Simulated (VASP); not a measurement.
# Nb3In (Cmmm) in VASP: notebook, part 2 of 2

VASP 6.6.1.

## (5) Single point, PBEsol

This run uses another cell than the first one, of 19.86 Å³/atom.

File INCAR:

```
SYSTEM = Nb3In
ALGO = Normal ; EDIFF = 1E-6
ENCUT = 520 ; GGA = PS
ISIF = 2 ; ISMEAR = 1
LASPH = .True. ; LCHARG = .False.
LREAL = .False. ; LWAVE = .False.
NBANDS = 34 ; NELM = 100
PREC = Accurate ; SIGMA = 0.15
```

File KPOINTS:

```
k-points
0
Gamma
  8 8 3
  0 0 0
```

File POSCAR:

```
Nb3In
1.0
    1.7604941485     -2.3557009825      0.0000000000
    1.7604941485      2.3557009825      0.0000000000
    0.0000000000      0.0000000000      9.5772590678
Nb In
3 1
Direct
    0.5000000000      0.5000000000      0.7433160000
    0.0000000000      0.0000000000      0.5000000000
    0.5000000000      0.5000000000      0.2566840000
    0.0000000000      0.0000000000      0.0000000000
```

Potentials or basis: VASP PAW PBE potentials, release 64 (Nb_sv, In_d).

The run is started by

```bash
cat potpaw_PBE.64/Nb_sv/POTCAR potpaw_PBE.64/In_d/POTCAR > POTCAR
mpirun -np 1 vasp_std > vasp.out
```

OUTCAR:

```text
SYSTEM = Nb3In
   EDIFF = 1E-6
   ENCUT = 520
   GGA = PS
   ISIF = 2
   ISMEAR = 1
   LASPH = .True.
   LREAL = .False.
   NELM = 100
   PREC = Accurate

 ion  position               nearest neighbor table
   1  0.500  0.500  0.743-   2 2.92   2 2.92   4 3.02   4 3.02   4 3.40   4 3.40
   2  0.000  0.000  0.500-   1 2.92   3 2.92   1 2.92   3 2.92
   3  0.500  0.500  0.257-   2 2.92   2 2.92   4 3.02   4 3.02   4 3.40   4 3.40
   4  0.000  0.000  0.000-   1 3.02   3 3.02   1 3.02   3 3.02   1 3.40   3 3.40   1 3.40   3 3.40
[... 1091 lines left out ...]
  Direction    XX          YY          ZZ          XY          YZ          ZX
  --------------------------------------------------------------------------------------
  -------------------------------------------------------------------------------------
  Total       -5.2060936     -5.4981770     -5.6312015     -0.0000000      0.0000000      0.0000000
  in kB     -105.0017584   -110.8927931   -113.5757652     -0.0000000      0.0000000      0.0000000
  external PRESSURE =    -109.8234389 kB  Pullay stress =       0.0000000 kB

 VOLUME and BASIS-vectors are now :
 -----------------------------------------------------------------------------
  energy-cutoff  :      520.00
  volume of cell :       79.44
      direct lattice vectors                 reciprocal lattice vectors
     1.760494149 -2.355700983  0.000000000     0.284011168 -0.212251047  0.000000000
     1.760494149  2.355700983  0.000000000     0.284011168  0.212251047  0.000000000
     0.000000000  0.000000000  9.577259068     0.000000000  0.000000000  0.104414007

 POSITION                                       TOTAL-FORCE (eV/Angst)
 -----------------------------------------------------------------------------------
      1.76049      0.00000      7.11893        -0.000000     -0.000000     -0.342323
      0.00000      0.00000      4.78863        -0.000000      0.000000      0.000000
      1.76049      0.00000      2.45833         0.000000     -0.000000      0.342323
      0.00000      0.00000      0.00000        -0.000000     -0.000000      0.000000
 -----------------------------------------------------------------------------------
    total drift:                               -0.000000     -0.000000     -0.000000

  FREE ENERGIE OF THE ION-ELECTRON SYSTEM (eV)
  ---------------------------------------------------
  free  energy   TOTEN  =       -35.5174508526 eV

  energy  without entropy=      -35.5207301976  energy(sigma->0) =      -35.51854397
```

OSZICAR:

```text
N       E                     dE             d eps       ncg     rms          rms(c)
DAV:   1     0.716520157432E+03    0.71652E+03   -0.26447E+04  2858   0.183E+03
DAV:   2     0.483800689919E+02   -0.66814E+03   -0.65306E+03  2888   0.649E+02
DAV:   3    -0.285508064963E+02   -0.76931E+02   -0.73683E+02  4258   0.197E+02
DAV:   4    -0.373836577900E+02   -0.88329E+01   -0.86563E+01  4576   0.543E+01
DAV:   5    -0.377308227138E+02   -0.34716E+00   -0.34547E+00  5264   0.107E+01    0.122E+01
DAV:   6    -0.360418986600E+02    0.16889E+01   -0.68040E+00  4144   0.189E+01    0.520E+00
DAV:   7    -0.359754329943E+02    0.66466E-01   -0.65702E+00  4848   0.119E+01    0.386E+00
DAV:   8    -0.355122914453E+02    0.46314E+00   -0.15919E+00  4372   0.694E+00    0.159E+00
DAV:   9    -0.355163071079E+02   -0.40157E-02   -0.13424E-01  4320   0.232E+00    0.637E-01
DAV:  10    -0.355177184665E+02   -0.14114E-02   -0.12629E-02  4712   0.956E-01    0.151E-01
DAV:  11    -0.355174712755E+02    0.24719E-03   -0.14969E-03  4520   0.275E-01    0.858E-02
DAV:  12    -0.355174643127E+02    0.69627E-05   -0.44157E-04  4544   0.138E-01    0.248E-02
DAV:  13    -0.355174523198E+02    0.11993E-04   -0.67550E-05  4304   0.659E-02    0.106E-02
DAV:  14    -0.355174508437E+02    0.14761E-05   -0.52254E-06  3640   0.175E-02    0.491E-03
DAV:  15    -0.355174508526E+02   -0.88639E-08   -0.10466E-06  2616   0.915E-03
   1 F= -.35517451E+02 E0= -.35518544E+02  d E =0.327935E-02
```

stdout:

```text
POSCAR found type information on POSCAR NbIn
 POSCAR found :  2 types and       4 ions
 scaLAPACK will be used
 -----------------------------------------------------------------------------
|                                                                             |
|                                                                             |
|     You enforced a specific xc type in the INCAR file but a different       |
|     I HOPE YOU KNOW WHAT YOU ARE DOING!                                     |
|                                                                             |
 -----------------------------------------------------------------------------

 LDA part: xc-table for (Slater+PW92), standard interpolation
 POSCAR, INCAR and KPOINTS ok, starting setup
 FFT: planning ... GRIDC
 FFT: planning ... GRID_SOFT
 FFT: planning ... GRID
 WAVECAR not read
 entering main loop
```

Run time: 2.9 min. Hardware: 1 thread of Intel Xeon 8259CL, shared host; peak memory 0.25 GiB.

What came out:

| Property | Result |
| --- | --- |
| Free energy | -35.5175 eV |
| Pressure | -11.0 GPa |
| Largest force | 0.342 eV/Å |
| Band gap on the k mesh | zero (bands 26 and 27 overlap by 1.21 eV) |

Forces in eV/Å, atoms in the order of the input:
```
Nb   0.000  0.000 -0.342
Nb   0.000  0.000  0.000
Nb   0.000  0.000  0.342
In   0.000  0.000  0.000
```

Caveat: the cell stands under tension; the PAW data sets were made with another functional, which shifts forces and pressure a little; spin-orbit coupling is left out, which moves the levels of the heavy elements.

## (6) Single point, PBEsol

This run uses another cell than the first one, of 20.43 Å³/atom.

File INCAR:

```
SYSTEM = Nb3In
PREC = Accurate ; ENCUT = 520
EDIFF = 1E-6 ; ISMEAR = 1
SIGMA = 0.15 ; LREAL = .FALSE.
LASPH = .TRUE. ; NELM = 100
ALGO = Normal ; ISIF = 2
LWAVE = .FALSE. ; LCHARG = .FALSE.
GGA = PS ; NBANDS = 34
```

File KPOINTS:

```
regular mesh
0
G
  8 8 3
  0 0 0
```

File POSCAR:

```
Nb3In
1.0
    1.7772617686     -2.3781375803      0.0000000000
    1.7772617686      2.3781375803      0.0000000000
    0.0000000000      0.0000000000      9.6684765489
Nb In
3 1
Direct
    0.5000000000      0.5000000000      0.7433160000
    0.0000000000      0.0000000000      0.5000000000
    0.5000000000      0.5000000000      0.2566840000
    0.0000000000      0.0000000000      0.0000000000
```

Potentials or basis: VASP PAW PBE potentials, release 64 (Nb_sv, In_d).

The run is started by

```bash
cat potpaw_PBE.64/Nb_sv/POTCAR potpaw_PBE.64/In_d/POTCAR > POTCAR
mpirun -np 1 vasp_std > vasp.out
```

OUTCAR:

```text
SYSTEM = Nb3In
   PREC = Accurate
   ENCUT = 520
   EDIFF = 1E-6
   ISMEAR = 1
   LREAL = .FALSE.
   LASPH = .TRUE.
   NELM = 100
   ISIF = 2
   GGA = PS

 ion  position               nearest neighbor table
   1  0.500  0.500  0.743-   2 2.95   2 2.95   4 3.05   4 3.05   4 3.44   4 3.44
   2  0.000  0.000  0.500-   1 2.95   3 2.95   1 2.95   3 2.95
   3  0.500  0.500  0.257-   2 2.95   2 2.95   4 3.05   4 3.05   4 3.44   4 3.44
   4  0.000  0.000  0.000-   1 3.05   3 3.05   1 3.05   3 3.05   1 3.44   3 3.44   1 3.44   3 3.44

  LATTYP: Found a base centered orthorhombic cell.
 ALAT       =     3.5545235372
[... 1090 lines left out ...]
  -------------------------------------------------------------------------------------
  Total       -6.9000218     -7.2050045     -7.3290972      0.0000000      0.0000000      0.0000000
  in kB     -135.2647487   -141.2434827   -143.6761386      0.0000000      0.0000000      0.0000000
  external PRESSURE =    -140.0614566 kB  Pullay stress =       0.0000000 kB

 VOLUME and BASIS-vectors are now :
 -----------------------------------------------------------------------------
  energy-cutoff  :      520.00
  volume of cell :       81.73
      direct lattice vectors                 reciprocal lattice vectors
     1.777261769 -2.378137580  0.000000000     0.281331658 -0.210248559  0.000000000
     1.777261769  2.378137580  0.000000000     0.281331658  0.210248559  0.000000000
     0.000000000  0.000000000  9.668476549     0.000000000  0.000000000  0.103428911

 POSITION                                       TOTAL-FORCE (eV/Angst)
 -----------------------------------------------------------------------------------
      1.77726      0.00000      7.18673        -0.000000      0.000000     -0.416140
      0.00000      0.00000      4.83424        -0.000000      0.000000     -0.000000
      1.77726      0.00000      2.48174         0.000000      0.000000      0.416140
      0.00000      0.00000      0.00000        -0.000000      0.000000     -0.000000
 -----------------------------------------------------------------------------------
    total drift:                               -0.000000     -0.000000     -0.000000

  FREE ENERGIE OF THE ION-ELECTRON SYSTEM (eV)
  ---------------------------------------------------
  free  energy   TOTEN  =       -35.3397191640 eV

  energy  without entropy=      -35.3418025460  energy(sigma->0) =      -35.34041362
```

stdout:

```text
POSCAR found type information on POSCAR NbIn
 POSCAR found :  2 types and       4 ions
 scaLAPACK will be used
 -----------------------------------------------------------------------------
|                                                                             |
|                                                                             |
|     You enforced a specific xc type in the INCAR file but a different       |
|     I HOPE YOU KNOW WHAT YOU ARE DOING!                                     |
|                                                                             |
 -----------------------------------------------------------------------------

 LDA part: xc-table for (Slater+PW92), standard interpolation
 POSCAR, INCAR and KPOINTS ok, starting setup
 FFT: planning ... GRIDC
 FFT: planning ... GRID_SOFT
 FFT: planning ... GRID
 WAVECAR not read
 entering main loop
```

Wall time 3.5 min (1 thread of Intel Xeon 8259CL, shared host); peak memory 0.25 GiB.

What came out:

* Free energy: -35.3397 eV
* Pressure: -14.0 GPa
* Largest force: 0.416 eV/Å
* Band gap on the k mesh: zero (bands 26 and 27 overlap by 1.16 eV)

Forces in eV/Å, atoms in the order of the input:
```
Nb   0.000  0.000 -0.416
Nb   0.000  0.000  0.000
Nb   0.000  0.000  0.416
In   0.000  0.000  0.000
```

Stress tensor (GPa, compression positive):
```
-13.53   0.00   0.00
  0.00 -14.12   0.00
  0.00   0.00 -14.37
```

Levels at points of the mesh, in eV from the Fermi level:
```tsv
k point	band 24	band 25	band 26	band 27	band 28	band 29
(0.00, 0.00, 0.00)	-1.07	-0.17	0.52	0.62	0.95	1.87
(0.50, 0.00, 0.00)	-1.17	-0.91	0.37	0.77	2.01	2.37
(0.50, 0.50, 0.00)	-0.68	-0.32	0.04	0.82	1.07	2.21
```

Caveat: the cell stands under tension; the PAW data sets were made with another functional, which shifts forces and pressure a little; spin-orbit coupling is left out, which moves the levels of the heavy elements.

## (7) Summary

| cell | gap on the mesh (eV) | pressure (GPa) | largest force (eV/Å) |
| --- | --- | --- | --- |
| a = 2.853, b = 2.853, c = 9.293 Å, angles 90.0, 90.0, 106.5°, 4 atoms | none | 1.7 | 0.09 |
| a = 2.883, b = 2.883, c = 9.389 Å, angles 90.0, 90.0, 106.5°, 4 atoms | none | -3.2 | 0.18 |
| a = 2.912, b = 2.912, c = 9.484 Å, angles 90.0, 90.0, 106.5°, 4 atoms | none | -7.4 | 0.26 |
| a = 2.941, b = 2.941, c = 9.577 Å, angles 90.0, 90.0, 106.5°, 4 atoms | none | -11.0 | 0.34 |
| a = 2.969, b = 2.969, c = 9.668 Å, angles 90.0, 90.0, 106.5°, 4 atoms | none | -14.0 | 0.42 |

Alike in all rows: task single point; level PBEsol; potentials or basis VASP PAW PBE potentials, release 64 (Nb_sv, In_d); no spin polarisation; k mesh 8 × 8 × 3; cutoff (eV) 520; smearing methfessel-paxton 0.15 eV.

Caveats: the PAW data sets were made with another functional, which shifts forces and pressure a little; spin-orbit coupling is left out, which moves the levels of the heavy elements; the cell stands under tension (at least some runs).

Total energies depend on the potentials used, so only differences within one code and one set of settings carry meaning.
